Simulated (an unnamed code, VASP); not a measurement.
# Cross-check of Bi (A7 rhombohedral) between VASP and the unnamed code, part 2 of 2

Aim: how closely do two programs agree when they are given the same cell, functional and k mesh? The cell is taken from a series of runs on this material, whose earlier steps may have relaxed, scaled, displaced or heated it; both programs get it as it stands.

VASP 6.6.1 and the unnamed code.

So far. Step 2 (unnamed code: single point, HSE06): The run ends at a pressure of -1.67 GPa, with forces up to 0.33 eV/Å.

## 3. VASP: single point, HSE06

Level of this step: HSE06; plane waves and PAW (Bi_d) (VASP).

The same cell, functional, mesh and smearing now go to VASP, with its own data sets.

Lines of VASP's logs that name or quote its potential files are left out.

The run reads the wave functions of an earlier VASP run, which isn't shown here.

File INCAR:

```
SYSTEM = Bi
PREC = Accurate
ENCUT = 400
EDIFF = 1E-06
NELM = 100
ISMEAR = -1
SIGMA = 0.05
LREAL = .FALSE.
ALGO = Normal
LHFCALC = .TRUE.
AEXX = 0.25
GGA = PE
HFSCREEN = 0.208
LASPH = .TRUE.
NBANDS = 21
PRECFOCK = Fast
LORBIT = 11
LWAVE = .FALSE.
LCHARG = .FALSE.
KPAR = 8
ISIF = 2
```

File POSCAR:

```
Bi
1.0
    2.2926547830      1.3236648561      4.0480296663
   -2.2926547830      1.3236648561      4.0480296663
    0.0000000000     -2.6473297122      4.0480296663
Bi
2
Direct
    0.7663382613      0.7663382613      0.7663382613
    0.2336617387      0.2336617387      0.2336617387
```

File KPOINTS:

```
Automatic mesh
0
Gamma
6 6 6
0 0 0
```

PAW data sets: Bi_d (PBE family, release 64).

The run is started by

```
$ mpirun -np 8 vasp_std
```

Numbers of over 12 decimals in the logs are rounded to 6 here.

Output:

```text
[banner, memory and clock lines left out]
running    8 mpi-ranks, on    1 nodes
 distrk:  each k-point on    1 cores,    8 groups
 distr:  one band on    1 cores,    1 groups

 POSCAR found type information on POSCAR Bi
 POSCAR found :  1 types and       2 ions
|                                                                             |
|           W    W    AA    RRRRR   N    N  II  N    N   GGGG   !!!           |
|           W    W   A  A   R    R  NN   N  II  NN   N  G    G  !!!           |
|           W    W  A    A  R    R  N N  N  II  N N  N  G       !!!           |
|           W WW W  AAAAAA  RRRRR   N  N N  II  N  N N  G  GGG   !            |
|           WW  WW  A    A  R   R   N   NN  II  N   NN  G    G                |
|           W    W  A    A  R    R  N    N  II  N    N   GGGG   !!!           |
|                                                                             |
|     For optimal performance we recommend to set                             |
|       NCORE = 2 up to number-of-cores-per-socket                            |
|     NCORE specifies how many cores store one orbital (NPAR=cpu/NCORE).      |
|     This setting can greatly improve the performance of VASP for DFT.       |
|     The default, NCORE=1 might be grossly inefficient on modern             |
|     multi-core architectures or massively parallel machines. Do your        |
|     Unfortunately you need to use the default for GW and RPA                |
|     calculations (for HF NCORE is supported but not extensively tested      |
|     yet).                                                                   |
|                                                                             |

 LDA part: xc-table for (Slater+PW92), standard interpolation
 found WAVECAR, reading the header
 POSCAR, INCAR and KPOINTS ok, starting setup
 FFT: planning ... GRIDC
 FFT: planning ... GRID_SOFT
 FFT: planning ... GRID
 reading WAVECAR
 the WAVECAR file was read successfully
 initial charge from wavefunction
 entering main loop
       N       E                     dE             d eps       ncg     rms          rms(c)
DAV:   1    -0.916245542053E+01   -0.91625E+01   -0.52074E-01  1388   0.707E+00    0.362E-01
DAV:   2    -0.917029459906E+01   -0.78392E-02   -0.21794E-02  1576   0.910E-01    0.254E-01
DAV:   3    -0.917082791936E+01   -0.53332E-03   -0.12895E-03  2012   0.234E-01    0.153E-01
DAV:   4    -0.917101593328E+01   -0.18801E-03   -0.16317E-04  2102   0.924E-02    0.932E-02
DAV:   5    -0.917109727278E+01   -0.81339E-04   -0.28839E-05  1684   0.325E-02    0.571E-02
DAV:   6    -0.917113265629E+01   -0.35384E-04   -0.89074E-06  1655   0.185E-02    0.353E-02
DAV:   7    -0.917114834419E+01   -0.15688E-04   -0.24070E-06  1320   0.113E-02    0.219E-02
DAV:   8    -0.917115569127E+01   -0.73471E-05   -0.94994E-07   917   0.855E-03    0.136E-02
DAV:   9    -0.917115933734E+01   -0.36461E-05   -0.58858E-07   862   0.708E-03    0.846E-03
DAV:  10    -0.917116127502E+01   -0.19377E-05   -0.36385E-07   817   0.564E-03    0.525E-03
DAV:  11    -0.917116234439E+01   -0.10694E-05   -0.22766E-07   812   0.435E-03    0.328E-03
DAV:  12    -0.917116297549E+01   -0.63110E-06   -0.14652E-07   802   0.346E-03
   1 F= -.91711630E+01 E0= -.91695242E+01  d E =-.327748E-02
```

From OUTCAR (step 3):

```text
ion  position               nearest neighbor table
   1  0.766  0.766  0.766-   2 3.11   2 3.11   2 3.11   2 3.59   2 3.59   2 3.59
   2  0.234  0.234  0.234-   1 3.11   1 3.11   1 3.11   1 3.59   1 3.59   1 3.59

  LATTYP: Found a trigonal (rhomboedric) cell.
 ALAT       =     4.8368273470
 COS(alpha) =     0.5506485408

 Subroutine GETGRP returns: Found 12 space group operations
 (whereof 12 operations were pure point group operations)

The static configuration has the point symmetry D_3d.

 Found     32 irreducible k-points:

   k-points           NKPTS =     32   k-points in BZ     NKDIM =    216   number of bands    NBANDS=     21

   dimension x,y,z NGX =    32 NGY =   32 NGZ =   32
   dimension x,y,z NGXF=    64 NGYF=   64 NGZF=   64

   ENCUT  =  400.0 eV  29.40 Ry    5.42 a.u.   7.89  7.89  7.89*2*pi/ulx,y,z

   NELECT =      30.0000    total number of electrons

 k-points in reciprocal lattice and weights: Automatic mesh
   0.00000000  0.00000000  0.00000000       0.005
   0.16666667 -0.00000000  0.00000000       0.028
   0.33333333 -0.00000000  0.00000000       0.028
   0.50000000 -0.00000000  0.00000000       0.014
   0.16666667  0.16666667  0.00000000       0.028
   0.33333333  0.16666667  0.00000000       0.056
   0.50000000  0.16666667 -0.00000000       0.056
  -0.33333333  0.16666667  0.00000000       0.056
  -0.16666667  0.16666667  0.00000000       0.028
[...]
-0.33333333  0.50000000  0.33333333       0.028
   0.50000000  0.50000000  0.50000000       0.005

  exchange ACFDT corr.  =         0.00000000  see jH, gK, PRB 81, 115126

 average (electrostatic) potential at core
       1 -98.9967       2 -98.9967

 E-fermi :   5.5863

 k-point     1 :       0.0000    0.0000    0.0000
  band No.  band energies     occupation
    ...
     11      -8.4804      2.00000
     12      -2.4799      2.00000
     13       3.9550      2.00000
     14       4.3581      2.00000
     15       4.3581      2.00000
     16       8.4460      0.00000
     17       8.9584      0.00000
     18       8.9584      0.00000
     19      11.7597      0.00000
     20      11.9678      0.00000
    ...

 k-point     2 :       0.1667   -0.0000    0.0000
  band No.  band energies     occupation
    ...
     11      -8.2027      2.00000
     12      -3.0880      2.00000
     13       4.0620      2.00000
     14       4.3216      2.00000
     15       4.3598      2.00000
     16       7.7309      0.00000
     17       8.1799      0.00000
     18       8.3670      0.00000
     19      11.1727      0.00000
     20      11.6973      0.00000
    ...

 k-point     3 :       0.3333   -0.0000    0.0000
  band No.  band energies     occupation
    ...
     11      -7.4002      2.00000
     12      -4.4795      2.00000
     13       4.0421      2.00000
     14       4.2915      2.00000
     15       4.7862      2.00000
     16       6.3121      0.00000
     17       7.0697      0.00000
     18       7.3921      0.00000
     19      11.9658      0.00000
     20      13.0191      0.00000
    ...

  Total       -0.8747676     -0.8747676     -0.6256339      0.0000000      0.0000000      0.0000000
  in kB      -19.0147935    -19.0147935    -13.5993837      0.0000000      0.0000000      0.0000000
  external PRESSURE =     -17.2096569 kB  Pullay stress =       0.0000000 kB

  energy-cutoff  :      400.00
  volume of cell :       73.71
      direct lattice vectors                 reciprocal lattice vectors
     2.292654783  1.323664856  4.048029666     0.218087784  0.125913041  0.082344588
    -2.292654783  1.323664856  4.048029666    -0.218087784  0.125913041  0.082344588
     0.000000000 -2.647329712  4.048029666     0.000000000 -0.251826081  0.082344588

 POSITION                                       TOTAL-FORCE (eV/Angst)
 -----------------------------------------------------------------------------------
      0.00000      0.00000      9.30648         0.000000      0.000000      0.311683
      0.00000      0.00000      2.83761         0.000000     -0.000000     -0.311683
 -----------------------------------------------------------------------------------
    total drift:                                0.000001      0.000001      0.000000

  FREE ENERGIE OF THE ION-ELECTRON SYSTEM (eV)
  ---------------------------------------------------
  free  energy   TOTEN  =        -9.1711629755 eV

  energy  without entropy=       -9.1678854908  energy(sigma->0) =       -9.16952423

 total charge
# of ion       s       p       d       tot
------------------------------------------
    1        1.570   1.351   9.909  12.830
    2        1.570   1.351   9.909  12.830
--------------------------------------------------
tot          3.139   2.702  19.817  25.659

[... 3 further parts left out ...]
```

The k-mesh is coarse for a metal.

The run ends at a pressure of -1.72 GPa, with forces up to 0.31 eV/Å.

## 4. Differences

Known differences besides the potentials themselves: exact exchange at q = 0 is treated differently, which shows on coarse meshes; VASP keeps PBE cores, the unnamed code makes them for the functional; the cutoff is 420 eV in the unnamed code and 400 eV in VASP; VASP takes a coarser grid for exact exchange (PRECFOCK = Fast). Total energies have different zeros and are not compared.

The two programs side by side:

```csv
quantity,unnamed code,VASP,difference
pressure (GPa),-1.67,-1.72,+0.05
```

Forces (eV/Å; atoms numbered as in POSCAR):

```csv
atom,"unnamed code x, y, z","VASP x, y, z"
Bi1,"0.000, 0.000, 0.327","0.000, 0.000, 0.312"
Bi2,"0.000, 0.000, -0.327","0.000, 0.000, -0.312"
```

The forces differ by 9.0 meV/Å r.m.s., which is 5.0 % of the r.m.s. force of 0.180 eV/Å (both taken over all components). Our record labels this cell a metal in VASP alone; each run is judged by its own test, so with a small gap or wide smearing the label says little about the levels.

## 5. Results

- r.m.s. force difference (single point, HSE06): 9.0 meV/Å

The r.m.s. force difference is 9.0 meV/Å (single point, HSE06), within the 12 meV/Å picked in this series as the mark of a large difference. How closely two codes agree says nothing of how well the functional describes the real material.

[Lines on the potential files, build, host, timing and source positions are cut from VASP's logs without a mark.]

[Logs are printed without paths, hosts, clocks, repeated set-up lines and the standing remarks that a program may print on its own settings, such as how far it seeks lower states.]

[Hosts, paths, dates, database ids (printed as entryN), source tags and the programs' standing remarks are cut or masked in the printed files.]

[VASP runs that did not converge can be left out without a line of their own.]
